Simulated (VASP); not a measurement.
# KRb2LaCl6 (Fm-3m) in VASP: single point with r2SCAN

Aim: the single point of KRb2LaCl6 with r2SCAN.

Program: VASP 6.6.1. These are calculated values, not measurements. Logs are shortened: lines on timing, memory, paths and dates and some standing lists are left out, and cuts for length are marked.

## 1. The cell of the first run

It takes space group Fm-3m (No. 225, cubic). Conventional cell: a = 11.549 Å, b = 11.549 Å, c = 11.549 Å, α = 90.00°, β = 90.00°, γ = 90.00°. K (site symmetry m-3m) has 6 Cl at 3.01 Å within 4.0 Å. Within 5.4 Å of Rb (site symmetry -43m) lie 12 Cl at 4.08 Å and 4 K at 5.00 Å and 4 La at 5.00 Å. La (site symmetry m-3m) has 6 Cl at 2.77 Å within 3.6 Å. Cl (site symmetry 4mm) has 1 La at 2.77 Å and 1 K at 3.01 Å within 3.6 Å.

## 2. Single point, r2SCAN

The input, POSCAR:

```
KRb2LaCl6
1.0
    0.0000000000      5.7745630000      5.7745630000
    5.7745630000      0.0000000000      5.7745630000
    5.7745630000      5.7745630000      0.0000000000
K Rb La Cl
1 2 1 6
Direct
    0.5000000000      0.5000000000      0.5000000000
    0.7500000000      0.7500000000      0.7500000000
    0.2500000000      0.2500000000      0.2500000000
    0.0000000000      0.0000000000      0.0000000000
    0.7602840000      0.2397160000      0.2397160000
    0.2397160000      0.2397160000      0.7602840000
    0.2397160000      0.7602840000      0.7602840000
    0.2397160000      0.7602840000      0.2397160000
    0.7602840000      0.2397160000      0.7602840000
    0.7602840000      0.7602840000      0.2397160000
```

The input, INCAR.step1:

```
PREC = Accurate
ENCUT = 520
ISMEAR = 0
SIGMA = 0.01
LREAL = F
LASPH = T
NELM = 60
NBANDS = 51
GGA = PE
ALGO = Normal
EDIFF = 1E-4
LWAVE = T
LCHARG = F
```

The input, INCAR.step2:

```
PREC = Accurate
ENCUT = 520
EDIFF = 1E-7
ISMEAR = 0
SIGMA = 0.01
LREAL = F
LASPH = T
NELM = 60
ALGO = Normal
ISIF = 2
LWAVE = F
LCHARG = F
METAGGA = R2SCAN
LMIXTAU = T
NBANDS = 51
ISTART = 1
```

The input, KPOINTS:

```
regular mesh
0
Gamma
  3 3 3
```

Potentials or basis: VASP PAW PBE potentials, release 64 (K_sv, Rb_sv, La, Cl).

Command:

```bash
> cat potpaw_PBE.64/K_sv/POTCAR potpaw_PBE.64/Rb_sv/POTCAR potpaw_PBE.64/La/POTCAR potpaw_PBE.64/Cl/POTCAR > POTCAR
> cp INCAR.step1 INCAR
> mpirun -np 1 vasp_std > vasp.out
> cp INCAR.step2 INCAR
> mpirun -np 1 vasp_std > vasp.out
```

OUTCAR:

```text
PREC = Accurate
   ENCUT = 520
   EDIFF = 1E-7
   ISMEAR = 0
   LREAL = F
   LASPH = T
   NELM = 60
   ISIF = 2
   METAGGA = R2SCAN
   ISTART = 1

 ion  position               nearest neighbor table
   1  0.500  0.500  0.500-   5 3.01   6 3.01   7 3.01   8 3.01   9 3.01  10 3.01
   2  0.750  0.750  0.750-   7 4.08   9 4.08  10 4.08   5 4.08   8 4.08  10 4.08   5 4.08   6 4.08
                             9 4.08   6 4.08   7 4.08   8 4.08   3 5.77   3 5.77   3 5.77   3 5.77
   3  0.250  0.250  0.250-   5 4.08   9 4.08  10 4.08   7 4.08   8 4.08  10 4.08   6 4.08   7 4.08
                             9 4.08   5 4.08   6 4.08   8 4.08   2 5.77   2 5.77   2 5.77   2 5.77
   4  0.000  0.000  0.000-   5 2.77   6 2.77   7 2.77   8 2.77   9 2.77  10 2.77
   5  0.760  0.240  0.240-   4 2.77   1 3.01   2 4.08   3 4.08   2 4.08   3 4.08
   6  0.240  0.240  0.760-   4 2.77   1 3.01   2 4.08   3 4.08   2 4.08   3 4.08
   7  0.240  0.760  0.760-   4 2.77   1 3.01   2 4.08   2 4.08   3 4.08   3 4.08
   8  0.240  0.760  0.240-   4 2.77   1 3.01   2 4.08   3 4.08   2 4.08   3 4.08
   9  0.760  0.240  0.760-   4 2.77   1 3.01   2 4.08   2 4.08   3 4.08   3 4.08
  10  0.760  0.760  0.240-   4 2.77   1 3.01   2 4.08   2 4.08   3 4.08   3 4.08

  LATTYP: Found a face centered cubic cell.
 ALAT       =    11.5491260000

  Lattice vectors:

 A1 = (   0.0000000000,   5.7745630000,   5.7745630000)
 A2 = (   5.7745630000,   0.0000000000,   5.7745630000)
 A3 = (   5.7745630000,   5.7745630000,   0.0000000000)

Analysis of symmetry for initial positions (statically):
=====================================================================
 Subroutine PRICEL returns:
 Original cell was already a primitive cell.

 Routine SETGRP: Setting up the symmetry group for a
 face centered cubic supercell.

 Subroutine GETGRP returns: Found 48 space group operations
 (whereof 48 operations were pure point group operations)
 out of a pool of 48 trial point group operations.

The static configuration has the point symmetry O_h .

Analysis of symmetry for dynamics (positions and initial velocities):
=====================================================================
 Subroutine PRICEL returns:
 Original cell was already a primitive cell.

 Routine SETGRP: Setting up the symmetry group for a
 face centered cubic supercell.

 Subroutine GETGRP returns: Found 48 space group operations
 (whereof 48 operations were pure point group operations)
 out of a pool of 48 trial point group operations.

The dynamic configuration has the point symmetry O_h .

 Subroutine INISYM returns: Found 48 space group operations
 (whereof 48 operations are pure point group operations),
 and found     1 'primitive' translations

----------------------------------------------------------------------------------------

                                     Primitive cell

  volume of cell :     385.1123

  direct lattice vectors                    reciprocal lattice vectors
     0.000000000  5.774563000  5.774563000    -0.086586639  0.086586639  0.086586639
     5.774563000  0.000000000  5.774563000     0.086586639 -0.086586639  0.086586639
     5.774563000  5.774563000  0.000000000     0.086586639  0.086586639 -0.086586639

  length of vectors
     8.166465311  8.166465311  8.166465311     0.149972457  0.149972457  0.149972457

  position of ions in fractional coordinates (direct lattice)
     0.500000000  0.500000000  0.500000000
     0.750000000  0.750000000  0.750000000
     0.250000000  0.250000000  0.250000000
     0.000000000  0.000000000  0.000000000
     0.760284000  0.239716000  0.239716000
     0.239716000  0.239716000  0.760284000
     0.239716000  0.760284000  0.760284000
     0.239716000  0.760284000  0.239716000
     0.760284000  0.239716000  0.760284000
     0.760284000  0.760284000  0.239716000

  ion indices of the primitive-cell ions
   primitive index   ion index
                 1           1
                 2           2
                 3           3
                 4           4
                 5           5
                 6           6
                 7           7
                 8           8
                 9           9
                10          10

----------------------------------------------------------------------------------------

 KPOINTS: regular mesh

Automatic generation of k-mesh.
 Grid dimensions read from file:
 generate k-points for:    3    3    3

 Generating k-lattice:

  Cartesian coordinates                     Fractional coordinates (reciprocal lattice)
    -0.028862213  0.028862213  0.028862213     0.333333333  0.000000000  0.000000000
     0.028862213 -0.028862213  0.028862213     0.000000000  0.333333333  0.000000000
     0.028862213  0.028862213 -0.028862213     0.000000000  0.000000000  0.333333333

  Length of vectors
     0.049990819  0.049990819  0.049990819

  Shift w.r.t. Gamma in fractional coordinates (k-lattice)
     0.000000000  0.000000000  0.000000000

 Subroutine IBZKPT returns following result:
 ===========================================

 Found      4 irreducible k-points:

 Following reciprocal coordinates:
            Coordinates               Weight
  0.000000  0.000000  0.000000      1.000000
  0.333333  0.000000  0.000000      8.000000
  0.333333  0.333333  0.000000      6.000000
 -0.333333  0.333333  0.000000     12.000000
   k-points           NKPTS =      4   k-points in BZ     NKDIM =      4   number of bands    NBANDS=     51
   number of dos      NEDOS =    301   number of ions     NIONS =     10
   total plane-waves  NPLWV = 262144
   dimension x,y,z NGX =    64 NGY =   64 NGZ =   64
   dimension x,y,z NGXF=   128 NGYF=  128 NGZF=  128
   ions per type =               1   2   1   6
   NGX,Y,Z   is equivalent  to a cutoff of  13.03, 13.03, 13.03 a.u.
   NGXF,Y,Z  is equivalent  to a cutoff of  26.06, 26.06, 26.06 a.u.
 SYSTEM =  unknown system
   PREC   = accura    normal or accurate (medium, high low for compatibility)
   ISTART =      1    job   : 0-new  1-cont  2-samecut
   ICHARG =      0    charge: 1-file 2-atom 10-const
   ISPIN  =      1    spin polarized calculation?
   LNONCOLLINEAR =      F non collinear calculations
   LSORBIT =      F    spin-orbit coupling
   LASPH  =      T    aspherical Exc in radial PAW
   ENCUT  =  520.0 eV  38.22 Ry    6.18 a.u.  15.18 15.18 15.18*2*pi/ulx,y,z
   NELM   =     60;   NELMIN=  2; NELMDL=  0     # of ELM steps
   EDIFF  = 0.1E-06   stopping-criterion for ELM
   LREAL  =      F    real-space projection
   EDIFFG = 0.1E-05   stopping-criterion for IOM
   NSW    =      0    number of steps for IOM
   IBRION =     -1    ionic relax: 0-MD 1-quasi-New 2-CG
   NFREE  =      0    steps in history (QN), initial steepest desc. (CG)
   ISIF   =      2    stress and relaxation
   ISYM   =      2    0-nonsym 1-usesym 2-fastsym
   POTIM  = 0.5000    time-step for ionic-motion
   TEBEG  =    0.0;   TEEND  =   0.0 temperature during run
   PSTRESS=    0.0 pullay stress
   NELECT =      80.0000    total number of electrons
   NUPDOWN=      -1.0000    fix difference up-down
   EMIN   =  10.00;   EMAX   =-10.00  energy-range for DOS
   EFERMI =   0.00;   METHOD = LEGACY
   ISMEAR =     0;   SIGMA  =   0.01  broadening in eV -4-tet -1-fermi 0-gaus
   EFERMI_NEDOS =   21; number of points for ismear=-14 and -15
   IALGO  =     38    algorithm
   IMIX   =      4    mixing-type and parameters
     AMIX     =   0.40;   BMIX     =  1.00
     AMIX_MAG =   1.60;   BMIX_MAG =  1.00
  volume/ion in A,a.u.               =      38.51       259.89
  Fermi-wavevector in a.u.,A,eV,Ry     =   0.969562  1.832207 12.790170  0.940051
  Thomas-Fermi vector in A             =   2.099625
   LORBIT       =      0    0 simple, 1 ext, 2 COOP (PROOUT), +10 PAW based schemes
   METAGGA = R2SCAN    functional components
   LHFCALC =     F    Hartree Fock is set to
   AEXX    =    0.0000 exact exchange contribution
   IVDW    =     0    specifies the selected vdW correction
   LEPSILON=     F    determine dielectric tensor
   LRPA    =     F    only Hartree local field effects (RPA)
 non-spin polarized calculation
 Gauss-broadening in eV      SIGMA  =   0.01
  energy-cutoff  :      520.00
  volume of cell :      385.11
 maximum number of plane-waves:     10417
 NGX is ok and might be reduce to    64
   NGX = 31   NGY = 31   NGZ = 31

 number of electron      80.0000003 magnetization

 Free energy of the ion-electron system (eV)
  ---------------------------------------------------
  ext. energy  EPLUGINS =         0.00000000
  ---------------------------------------------------
  free energy    TOTEN  =      -123.77237830 eV

  energy without entropy =     -123.77237830  energy(sigma->0) =     -123.77237830

 E-fermi :  -1.8454     XC(G=0):  -7.3276

 val. band max:       -1.9575697509   @ k =   0.0000   0.0000   0.0000
 cond. band min:       3.3852079858   @ k =   0.0000   0.0000   0.0000
 fundamental gap:      5.3427777368
 Fermi energy:        -1.8453793266

 k-point     1 :       0.0000    0.0000    0.0000
  band No.  band energies     occupation
      1     -32.7992      2.00000
      2     -29.9643      2.00000
      3     -27.7240      2.00000
      4     -27.7235      2.00000
      5     -16.6931      2.00000
      6     -16.6931      2.00000
[... 43 lines left out ...]
     50       4.0456      0.00000
     51       4.0456      0.00000

 k-point     2 :       0.3333    0.0000    0.0000
  band No.  band energies     occupation
      1     -32.7992      2.00000
      2     -29.9643      2.00000
      3     -27.7238      2.00000
      4     -27.7236      2.00000
      5     -16.6948      2.00000
      6     -16.6888      2.00000
[... 43 lines left out ...]
     50       4.2404      0.00000
     51       4.2499      0.00000

 k-point     3 :       0.3333    0.3333    0.0000
  band No.  band energies     occupation
      1     -32.7992      2.00000
      2     -29.9643      2.00000
      3     -27.7238      2.00000
      4     -27.7236      2.00000
      5     -16.6938      2.00000
      6     -16.6938      2.00000
[... 43 lines left out ...]
     50       4.3612      0.00000
     51       4.3612      0.00000

 k-point     4 :      -0.3333    0.3333    0.0000
  band No.  band energies     occupation
      1     -32.7992      2.00000
      2     -29.9643      2.00000
      3     -27.7237      2.00000
      4     -27.7237      2.00000
      5     -16.6942      2.00000
      6     -16.6931      2.00000
[... 43 lines left out ...]
     50       4.3958      0.00000
     51       4.9532      0.00000

------------------------ aborting loop because EDIFF is reached ----------------------------------------

  FORCE on cell =-STRESS in cart. coord.  units (eV):
  Direction    XX          YY          ZZ          XY          YZ          ZX
  --------------------------------------------------------------------------------------
  -------------------------------------------------------------------------------------
  Total       -1.1334372     -1.1334372     -1.1334372      0.0000000     -0.0000000      0.0000000
  in kB       -4.7154231     -4.7154231     -4.7154231      0.0000000     -0.0000000      0.0000000
  external PRESSURE =      -4.7154231 kB  Pullay stress =       0.0000000 kB

 VOLUME and BASIS-vectors are now :
 -----------------------------------------------------------------------------
  energy-cutoff  :      520.00
  volume of cell :      385.11
      direct lattice vectors                 reciprocal lattice vectors
     0.000000000  5.774563000  5.774563000    -0.086586639  0.086586639  0.086586639
     5.774563000  0.000000000  5.774563000     0.086586639 -0.086586639  0.086586639
     5.774563000  5.774563000  0.000000000     0.086586639  0.086586639 -0.086586639

 POSITION                                       TOTAL-FORCE (eV/Angst)
 -----------------------------------------------------------------------------------
      5.77456      5.77456      5.77456         0.000000      0.000000      0.000000
      8.66184      8.66184      8.66184         0.000000      0.000000      0.000000
      2.88728      2.88728      2.88728         0.000000      0.000000      0.000000
      0.00000      0.00000      0.00000         0.000000      0.000000      0.000000
      2.76851      5.77456      5.77456         0.044972      0.000000      0.000000
      5.77456      5.77456      2.76851         0.000000      0.000000      0.044972
      8.78062      5.77456      5.77456        -0.044972      0.000000      0.000000
      5.77456      2.76851      5.77456         0.000000      0.044972      0.000000
      5.77456      8.78062      5.77456         0.000000     -0.044972      0.000000
      5.77456      5.77456      8.78062         0.000000      0.000000     -0.044972
 -----------------------------------------------------------------------------------
    total drift:                               -0.000000     -0.000000      0.000000

  FREE ENERGIE OF THE ION-ELECTRON SYSTEM (eV)
  ---------------------------------------------------
  free  energy   TOTEN  =      -123.7723783024 eV

  energy  without entropy=     -123.7723783024  energy(sigma->0) =     -123.77237830
```

Wall time 10 min (1 thread of Intel Xeon Platinum 8259CL at 2.50GHz (Skylake/Cascade Lake), shared host); peak memory 0.7 GiB.

What came out:

```
Free energy            : -123.7724 eV
Pressure               : -0.5 GPa
Largest force          : 0.045 eV/Å
Band gap on the k mesh : 5.34 eV
```

Forces in eV/Å, atoms in the order of the input:
```
K    0.000  0.000  0.000
Rb   0.000  0.000  0.000
Rb   0.000  0.000  0.000
La   0.000  0.000  0.000
Cl   0.045  0.000  0.000
Cl   0.000  0.000  0.045
Cl  -0.045  0.000  0.000
Cl   0.000  0.045  0.000
Cl   0.000 -0.045  0.000
Cl   0.000  0.000 -0.045
```

Levels at points of the mesh, in eV from the valence-band top:
| k point | band 37 | band 38 | band 39 | band 40 | band 41 | band 42 | band 43 | band 44 |
| --- | --- | --- | --- | --- | --- | --- | --- | --- |
| (0.00, 0.00, 0.00) | -0.22 | 0.00 | 0.00 | 0.00 | 5.34 | 5.51 | 5.64 | 5.64 |

Caveat: the PAW data sets were made with another functional, which shifts forces and pressure a little; spin-orbit coupling is left out, which moves the levels of the heavy elements; an odd mesh through Γ misses points on the zone boundary, where band edges can lie.
